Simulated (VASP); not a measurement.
# CaBHO3 (Sibirskite) (P2_1/c) in VASP: electric field gradients with r2SCAN

Aim: the electric field gradients of CaBHO3 (Sibirskite) with r2SCAN.

Everything below comes from runs of VASP 6.6.1. Logs are shortened: lines on timing, memory, paths and dates and some standing lists are left out, and cuts for length are marked.

**1. The cell of the first run**

It takes space group P2_1/c (No. 14, monoclinic). The conventional cell has a = 3.562 Å, b = 9.522 Å, c = 8.044 Å, α = 90.00°, β = 111.02°, γ = 90.00°. Within 3.0 Å of Ca (site symmetry 1) lie 7 O at 2.29 to 2.58 Å and 2 B at 2.78 to 2.89 Å and 1 H at 2.84 Å. Within 1.8 Å of B (site symmetry 1) lie 3 O at 1.35 to 1.43 Å. Within 1.4 Å of H (site symmetry 1) lie 1 O at 1.04 Å. O (site symmetry 1) has 1 H at 1.04 Å within 1.4 Å. O (site symmetry 1) has 1 B at 1.35 Å and 1 H at 1.44 Å within 1.8 Å. O (site symmetry 1) has 1 B at 1.36 Å within 1.8 Å.

**2. Electric field gradients, r2SCAN**

POSCAR reads:

```
CaBHO3
1.0
    3.5624000000      0.0000000000      0.0000000000
    0.0000000000      9.5225000000      0.0000000000
   -2.8848713999      0.0000000000      7.5087188705
Ca B H O
4 4 4 12
Direct
    1.0510146000      0.4492536456      0.8001794607
   -0.0510146000     -0.0507463544      0.6998205393
   -0.0510146000      0.5507463544      0.1998205393
    1.0510146000      1.0507463544      0.3001794607
    0.4491655030      0.7974131247      0.3109517021
    0.5508344970      0.2974131247      0.1890482979
    0.5508344970      0.2025868753      0.6890482979
    0.4491655030      0.7025868753      0.8109517021
    1.1856642660      0.1691062656      1.0022114576
   -0.1856642660      0.6691062656      0.4977885424
   -0.1856642660      0.8308937344     -0.0022114576
    1.1856642660      0.3308937344      0.5022114576
    0.5960705965      0.6594170964      0.3711834462
    0.4039294035      0.1594170964      0.1288165538
    0.4039294035      0.3405829036      0.6288165538
    0.5960705965      0.8405829036      0.8711834462
    0.0898741958      0.8036489428      0.1755132337
    0.9101258042      0.3036489428      0.3244867663
    0.9101258042      0.1963510572      0.8244867663
    0.0898741958      0.6963510572      0.6755132337
   -0.3539688896      0.9132269579      0.3990882027
    1.3539688896      0.4132269579      1.1009117973
    1.3539688896      0.0867730421      0.6009117973
   -0.3539688896      0.5867730421     -0.1009117973
```

INCAR.step1 reads:

```
PREC = Accurate
ENCUT = 520
ISMEAR = -1
SIGMA = 0.02
LREAL = Auto
LASPH = T
NELM = 100
NBANDS = 82
GGA = PE
ALGO = Normal
EDIFF = 1E-4
LWAVE = T
LCHARG = F
```

INCAR.step2 reads:

```
PREC = Accurate
ENCUT = 520
EDIFF = 1E-8
ISMEAR = -1
SIGMA = 0.02
LREAL = Auto
LASPH = T
NELM = 100
ALGO = Normal
ISIF = 2
LWAVE = F
LCHARG = F
METAGGA = R2SCAN
LMIXTAU = T
LEFG = T
NBANDS = 82
ISTART = 1
```

KPOINTS reads:

```
regular mesh
0
Gamma
  7 3 3
```

Potentials or basis: VASP PAW PBE potentials, release 64 (Ca_sv, B, H, O).

Launch:

```bash
$ cat potpaw_PBE.64/Ca_sv/POTCAR potpaw_PBE.64/B/POTCAR potpaw_PBE.64/H/POTCAR potpaw_PBE.64/O/POTCAR > POTCAR
$ cp INCAR.step1 INCAR
$ mpirun -np 1 vasp_std > vasp.out
$ cp INCAR.step2 INCAR
$ mpirun -np 1 vasp_std > vasp.out
```

OUTCAR:

```text
PREC = Accurate
   ENCUT = 520
   EDIFF = 1E-8
   ISMEAR = -1
   LREAL = Auto
   LASPH = T
   NELM = 100
   ISIF = 2
   METAGGA = R2SCAN
   ISTART = 1

 ion  position               nearest neighbor table
   1  0.051  0.449  0.800-  24 2.29  22 2.29  24 2.37  15 2.41  15 2.45  19 2.48
   2  0.949  0.949  0.700-  23 2.29  21 2.29  23 2.37  16 2.41  16 2.45  20 2.48
   3  0.949  0.551  0.200-  22 2.29  24 2.29  22 2.37  13 2.41  13 2.45  17 2.48
   4  0.051  0.051  0.300-  21 2.29  23 2.29  21 2.37  14 2.41  14 2.45  18 2.48
   5  0.449  0.797  0.311-  17 1.35  21 1.36  13 1.43
   6  0.551  0.297  0.189-  18 1.35  22 1.36  14 1.43
   7  0.551  0.203  0.689-  19 1.35  23 1.36  15 1.43
   8  0.449  0.703  0.811-  20 1.35  24 1.36  16 1.43
   9  0.186  0.169  0.002-  14 1.04
  10  0.814  0.669  0.498-  13 1.04
  11  0.814  0.831  0.998-  16 1.04
  12  0.186  0.331  0.502-  15 1.04
  13  0.596  0.659  0.371-  10 1.04   5 1.43   3 2.41   3 2.45
  14  0.404  0.159  0.129-   9 1.04   6 1.43   4 2.41   4 2.45
  15  0.404  0.341  0.629-  12 1.04   7 1.43   1 2.41   1 2.45
  16  0.596  0.841  0.871-  11 1.04   8 1.43   2 2.41   2 2.45
  17  0.090  0.804  0.176-   5 1.35   3 2.48
  18  0.910  0.304  0.324-   6 1.35   4 2.48
  19  0.910  0.196  0.824-   7 1.35   1 2.48
  20  0.090  0.696  0.676-   8 1.35   2 2.48
  21  0.646  0.913  0.399-   5 1.36   4 2.29   2 2.29   4 2.37
  22  0.354  0.413  0.101-   6 1.36   3 2.29   1 2.29   3 2.37
  23  0.354  0.087  0.601-   7 1.36   2 2.29   4 2.29   2 2.37
  24  0.646  0.587  0.899-   8 1.36   1 2.29   3 2.29   1 2.37

  LATTYP: Found a simple monoclinic cell.
 ALAT       =     3.5624000000
 B/A-ratio  =     2.6730574893
 C/A-ratio  =     2.1163329128
 COS(beta)  =    -0.0898671491

  Lattice vectors:

 A1 = (   3.5624000000,   0.0000000000,   0.0000000000)
 A2 = (   0.0000000000,  -9.5225000000,   0.0000000000)
 A3 = (  -0.6775286001,   0.0000000000,  -7.5087188705)

Analysis of symmetry for initial positions (statically):
=====================================================================
 Subroutine PRICEL returns:
 Original cell was already a primitive cell.

 Routine SETGRP: Setting up the symmetry group for a
 simple monoclinic supercell.

 Subroutine GETGRP returns: Found  4 space group operations
 (whereof  2 operations were pure point group operations)
 out of a pool of  4 trial point group operations.

The static configuration has the point symmetry S_2 .
 The point group associated with its full space group is C_2h.

Analysis of symmetry for dynamics (positions and initial velocities):
=====================================================================
 Subroutine PRICEL returns:
 Original cell was already a primitive cell.

 Routine SETGRP: Setting up the symmetry group for a
 simple monoclinic supercell.

 Subroutine GETGRP returns: Found  4 space group operations
 (whereof  2 operations were pure point group operations)
 out of a pool of  4 trial point group operations.

The dynamic configuration has the point symmetry S_2 .
 The point group associated with its full space group is C_2h.

 Subroutine INISYM returns: Found  4 space group operations
 (whereof  2 operations are pure point group operations),
 and found     1 'primitive' translations

----------------------------------------------------------------------------------------

                                     Primitive cell

  volume of cell :     254.7179

  direct lattice vectors                    reciprocal lattice vectors
     3.562400000  0.000000000  0.000000000     0.280709634  0.000000000  0.107849449
     0.000000000  9.522500000  0.000000000     0.000000000  0.105014439  0.000000000
    -2.884871400  0.000000000  7.508718871     0.000000000  0.000000000  0.133178511

  length of vectors
     3.562400000  9.522500000  8.043838765     0.300714819  0.105014439  0.133178511

  position of ions in fractional coordinates (direct lattice)
     0.051014600  0.449253646  0.800179461
     0.948985400  0.949253646  0.699820539
     0.948985400  0.550746354  0.199820539
     0.051014600  0.050746354  0.300179461
     0.449165503  0.797413125  0.310951702
     0.550834497  0.297413125  0.189048298
[... 16 lines left out ...]
     0.353968890  0.086773042  0.600911797
[... 84 lines left out ...]
   ions per type =               4   4   4  12
   NGX,Y,Z   is equivalent  to a cutoff of  13.07, 12.57, 12.40 a.u.
   NGXF,Y,Z  is equivalent  to a cutoff of  26.13, 25.14, 24.80 a.u.
 SYSTEM =  unknown system
   PREC   = accura    normal or accurate (medium, high low for compatibility)
   ISTART =      1    job   : 0-new  1-cont  2-samecut
   ICHARG =      0    charge: 1-file 2-atom 10-const
   ISPIN  =      1    spin polarized calculation?
   LNONCOLLINEAR =      F non collinear calculations
   LSORBIT =      F    spin-orbit coupling
   LASPH  =      T    aspherical Exc in radial PAW
   ENCUT  =  520.0 eV  38.22 Ry    6.18 a.u.   6.62 17.71 14.96*2*pi/ulx,y,z
   NELM   =    100;   NELMIN=  2; NELMDL=  0     # of ELM steps
   EDIFF  = 0.1E-07   stopping-criterion for ELM
   LREAL  =      T    real-space projection
   EDIFFG = 0.1E-06   stopping-criterion for IOM
   NSW    =      0    number of steps for IOM
   IBRION =     -1    ionic relax: 0-MD 1-quasi-New 2-CG
   NFREE  =      0    steps in history (QN), initial steepest desc. (CG)
   ISIF   =      2    stress and relaxation
   ISYM   =      2    0-nonsym 1-usesym 2-fastsym
   POTIM  = 0.5000    time-step for ionic-motion
   TEBEG  =    0.0;   TEEND  =   0.0 temperature during run
   PSTRESS=    0.0 pullay stress
   NELECT =     128.0000    total number of electrons
   NUPDOWN=      -1.0000    fix difference up-down
   EMIN   =  10.00;   EMAX   =-10.00  energy-range for DOS
   EFERMI =   0.00;   METHOD = LEGACY
   ISMEAR =    -1;   SIGMA  =   0.02  broadening in eV -4-tet -1-fermi 0-gaus
   EFERMI_NEDOS =   21; number of points for ismear=-14 and -15
   IALGO  =     38    algorithm
   IMIX   =      4    mixing-type and parameters
     AMIX     =   0.40;   BMIX     =  1.00
     AMIX_MAG =   1.60;   BMIX_MAG =  1.00
  volume/ion in A,a.u.               =      10.61        71.62
  Fermi-wavevector in a.u.,A,eV,Ry     =   1.301542  2.459558 23.048441  1.694013
  Thomas-Fermi vector in A             =   2.432669
   LORBIT       =      0    0 simple, 1 ext, 2 COOP (PROOUT), +10 PAW based schemes
   METAGGA = R2SCAN    functional components
   LHFCALC =     F    Hartree Fock is set to
   AEXX    =    0.0000 exact exchange contribution
   IVDW    =     0    specifies the selected vdW correction
   LEPSILON=     F    determine dielectric tensor
   LRPA    =     F    only Hartree local field effects (RPA)
 non-spin polarized calculation
  energy-cutoff  :      520.00
  volume of cell :      254.72
 maximum number of plane-waves:      6894
   NGX = 13   NGY = 35   NGZ = 29

 number of electron     128.0000007 magnetization

 Free energy of the ion-electron system (eV)
  ---------------------------------------------------
  ext. energy  EPLUGINS =         0.00000000
  ---------------------------------------------------
  free energy    TOTEN  =      -203.54603243 eV

  energy without entropy =     -203.54603243  energy(sigma->0) =     -203.54603243

 E-fermi :   0.9493     XC(G=0): -10.2079

 val. band max:        0.3933384892   @ k =   0.4286   0.0000   0.0000
 cond. band min:       6.0992018988   @ k =   0.0000   0.0000   0.0000
 fundamental gap:      5.7058634096
 Fermi energy:         0.9492665448

 k-point     1 :       0.0000    0.0000    0.0000
  band No.  band energies     occupation
      1     -38.4914      2.00000
      2     -38.4904      2.00000
      3     -38.4706      2.00000
      4     -38.4699      2.00000
      5     -20.3216      2.00000
      6     -20.1588      2.00000
[... 1727 lines left out ...]
     75       8.7110      0.00000
     76       8.7479      0.00000
 [bands above 76 left out]

------------------------ aborting loop because EDIFF is reached ----------------------------------------

  FORCE on cell =-STRESS in cart. coord.  units (eV):
  Direction    XX          YY          ZZ          XY          YZ          ZX
  --------------------------------------------------------------------------------------
  -------------------------------------------------------------------------------------
  Total        5.8190320     -3.6484231      5.1610542      0.0000000      0.0000000     -2.1147149
  in kB       36.6017474    -22.9486043     32.4630628      0.0000000      0.0000000    -13.3015701
  external PRESSURE =      15.3720687 kB  Pullay stress =       0.0000000 kB

 VOLUME and BASIS-vectors are now :
 -----------------------------------------------------------------------------
  energy-cutoff  :      520.00
  volume of cell :      254.72
      direct lattice vectors                 reciprocal lattice vectors
     3.562400000  0.000000000  0.000000000     0.280709634  0.000000000  0.107849449
     0.000000000  9.522500000  0.000000000     0.000000000  0.105014439  0.000000000
    -2.884871400  0.000000000  7.508718871     0.000000000  0.000000000  0.133178511

 POSITION                                       TOTAL-FORCE (eV/Angst)
 -----------------------------------------------------------------------------------
     -2.12668      4.27802      6.00832         0.000939     -0.029623     -0.068547
      1.36177      9.03927      5.25476        -0.000939     -0.029623      0.068547
      2.80421      5.24448      1.50040        -0.000939      0.029623      0.068547
     -0.68424      0.48323      2.25396         0.000939      0.029623     -0.068547
      0.70305      7.59337      2.33485        -0.032893      0.073381      0.001255
      1.41691      2.83212      1.41951         0.032893      0.073381     -0.001255
[... 16 lines left out ...]
     -0.47257      0.82630      4.51208         0.089885      0.279694      0.135973
     -0.29233      5.58755      6.75100        -0.089885      0.279694     -0.135973
 -----------------------------------------------------------------------------------
    total drift:                               -0.000000     -0.000000     -0.000000

  FREE ENERGIE OF THE ION-ELECTRON SYSTEM (eV)
  ---------------------------------------------------
  free  energy   TOTEN  =      -203.5460324326 eV

  energy  without entropy=     -203.5460324326  energy(sigma->0) =     -203.54603243

 Electric field gradients (V/A^2)
---------------------------------------------------------------------
 ion       V_xx      V_yy      V_zz      V_xy      V_xz      V_yz
---------------------------------------------------------------------
   1      -7.016    -2.895     9.911     0.663     2.510   -15.483
   2      -7.016    -2.895     9.911    -0.663     2.510    15.483
   3      -7.016    -2.895     9.911     0.663     2.510   -15.483
   4      -7.016    -2.895     9.911    -0.663     2.510    15.483
   5      12.111   -12.060    -0.050    -2.505   -27.115    -4.447
   6      12.111   -12.060    -0.050     2.505   -27.115     4.447
[... 16 lines left out ...]
  23      -9.331    18.887    -9.555    33.317   -10.613    34.320
  24      -9.331    18.887    -9.555   -33.317   -10.613   -34.320
---------------------------------------------------------------------

 Electric field gradients after diagonalization (V/A^2)
 (convention: |V_zz| > |V_xx| > |V_yy|)
----------------------------------------------------------------------
 ion       V_xx      V_yy      V_zz     asymmetry (V_yy - V_xx)/ V_zz
----------------------------------------------------------------------
   1     -13.812    -6.560    20.372       0.356
   2     -13.812    -6.560    20.372       0.356
   3     -13.812    -6.560    20.372       0.356
   4     -13.812    -6.560    20.372       0.356
   5     -23.903    -9.930    33.833       0.413
   6     -23.903    -9.930    33.833       0.413
[... 16 lines left out ...]
  23      51.059     1.168   -52.227       0.955
  24      51.059     1.168   -52.227       0.955
----------------------------------------------------------------------

           NMR quadrupolar parameters

 Cq : quadrupolar parameter    Cq=e*Q*V_zz/h
 eta: asymmetry parameters     (V_yy - V_xx)/ V_zz
 Q  : nuclear electric quadrupole moment in mb (millibarn)
----------------------------------------------------------------------
 ion       Cq(MHz)       eta       Q (mb)
----------------------------------------------------------------------
   1       0.049       0.356       1.000
   2       0.049       0.356       1.000
   3       0.049       0.356       1.000
   4       0.049       0.356       1.000
   5       0.082       0.413       1.000
   6       0.082       0.413       1.000
[... 16 lines left out ...]
  23      -0.126       0.955       1.000
  24      -0.126       0.955       1.000
----------------------------------------------------------------------
```

Wall time 24 min (1 thread of Intel Xeon 6975P-C (Granite Rapids), shared host); peak memory 0.55 GiB.

What came out:

```
Free energy            : -203.5460 eV
Pressure               : 1.5 GPa
Largest force          : 0.324 eV/Å
Band gap on the k mesh : 5.71 eV, indirect (least direct gap 5.83 eV)
```

Forces in eV/Å, atoms in the order of the input:
```
Ca   0.001 -0.030 -0.069
Ca  -0.001 -0.030  0.069
Ca  -0.001  0.030  0.069
Ca   0.001  0.030 -0.069
B   -0.033  0.073  0.001
B    0.033  0.073 -0.001
B    0.033 -0.073 -0.001
B   -0.033 -0.073  0.001
H    0.072 -0.029  0.178
H   -0.072 -0.029 -0.178
H   -0.072  0.029 -0.178
H    0.072  0.029  0.178
O    0.056  0.206  0.171
O   -0.056  0.206 -0.171
O   -0.056 -0.206 -0.171
O    0.056 -0.206  0.171
O    0.119 -0.019  0.116
O   -0.119 -0.019 -0.116
O   -0.119  0.019 -0.116
O    0.119  0.019  0.116
O   -0.090 -0.280 -0.136
O    0.090 -0.280  0.136
O    0.090  0.280  0.136
O   -0.090  0.280 -0.136
```

Stress tensor (GPa, compression positive):
```
 3.66  0.00 -1.33
 0.00 -2.29  0.00
-1.33  0.00  3.25
```

Electric field gradients, principal values (V/Å²):
```
atom    least   middle  greatest (by size)
1 Ca   -6.560  -13.812              20.372
2 Ca   -6.560  -13.812              20.372
3 Ca   -6.560  -13.812              20.372
4 Ca   -6.560  -13.812              20.372
 5 B   -9.930  -23.903              33.833
 6 B   -9.930  -23.903              33.833
 7 B   -9.930  -23.903              33.833
 8 B   -9.930  -23.903              33.833
 9 H   -7.359   -9.670              17.029
10 H   -7.359   -9.670              17.029
11 H   -7.359   -9.670              17.029
12 H   -7.359   -9.670              17.029
13 O  -10.837  -61.495              72.332
14 O  -10.837  -61.495              72.332
15 O  -10.837  -61.495              72.332
16 O  -10.837  -61.495              72.332
17 O   -0.949  -53.100              54.049
18 O   -0.949  -53.100              54.049
19 O   -0.949  -53.100              54.049
20 O   -0.949  -53.100              54.049
21 O    1.168   51.059             -52.227
22 O    1.168   51.059             -52.227
23 O    1.168   51.059             -52.227
24 O    1.168   51.059             -52.227
```

Caveat: without QUAD_EFG the Cq values of the log hold for a quadrupole moment of 1 mb, not for the nuclei; the PAW data sets were made with another functional, which shifts forces and pressure a little. A k mesh can miss the band edges.
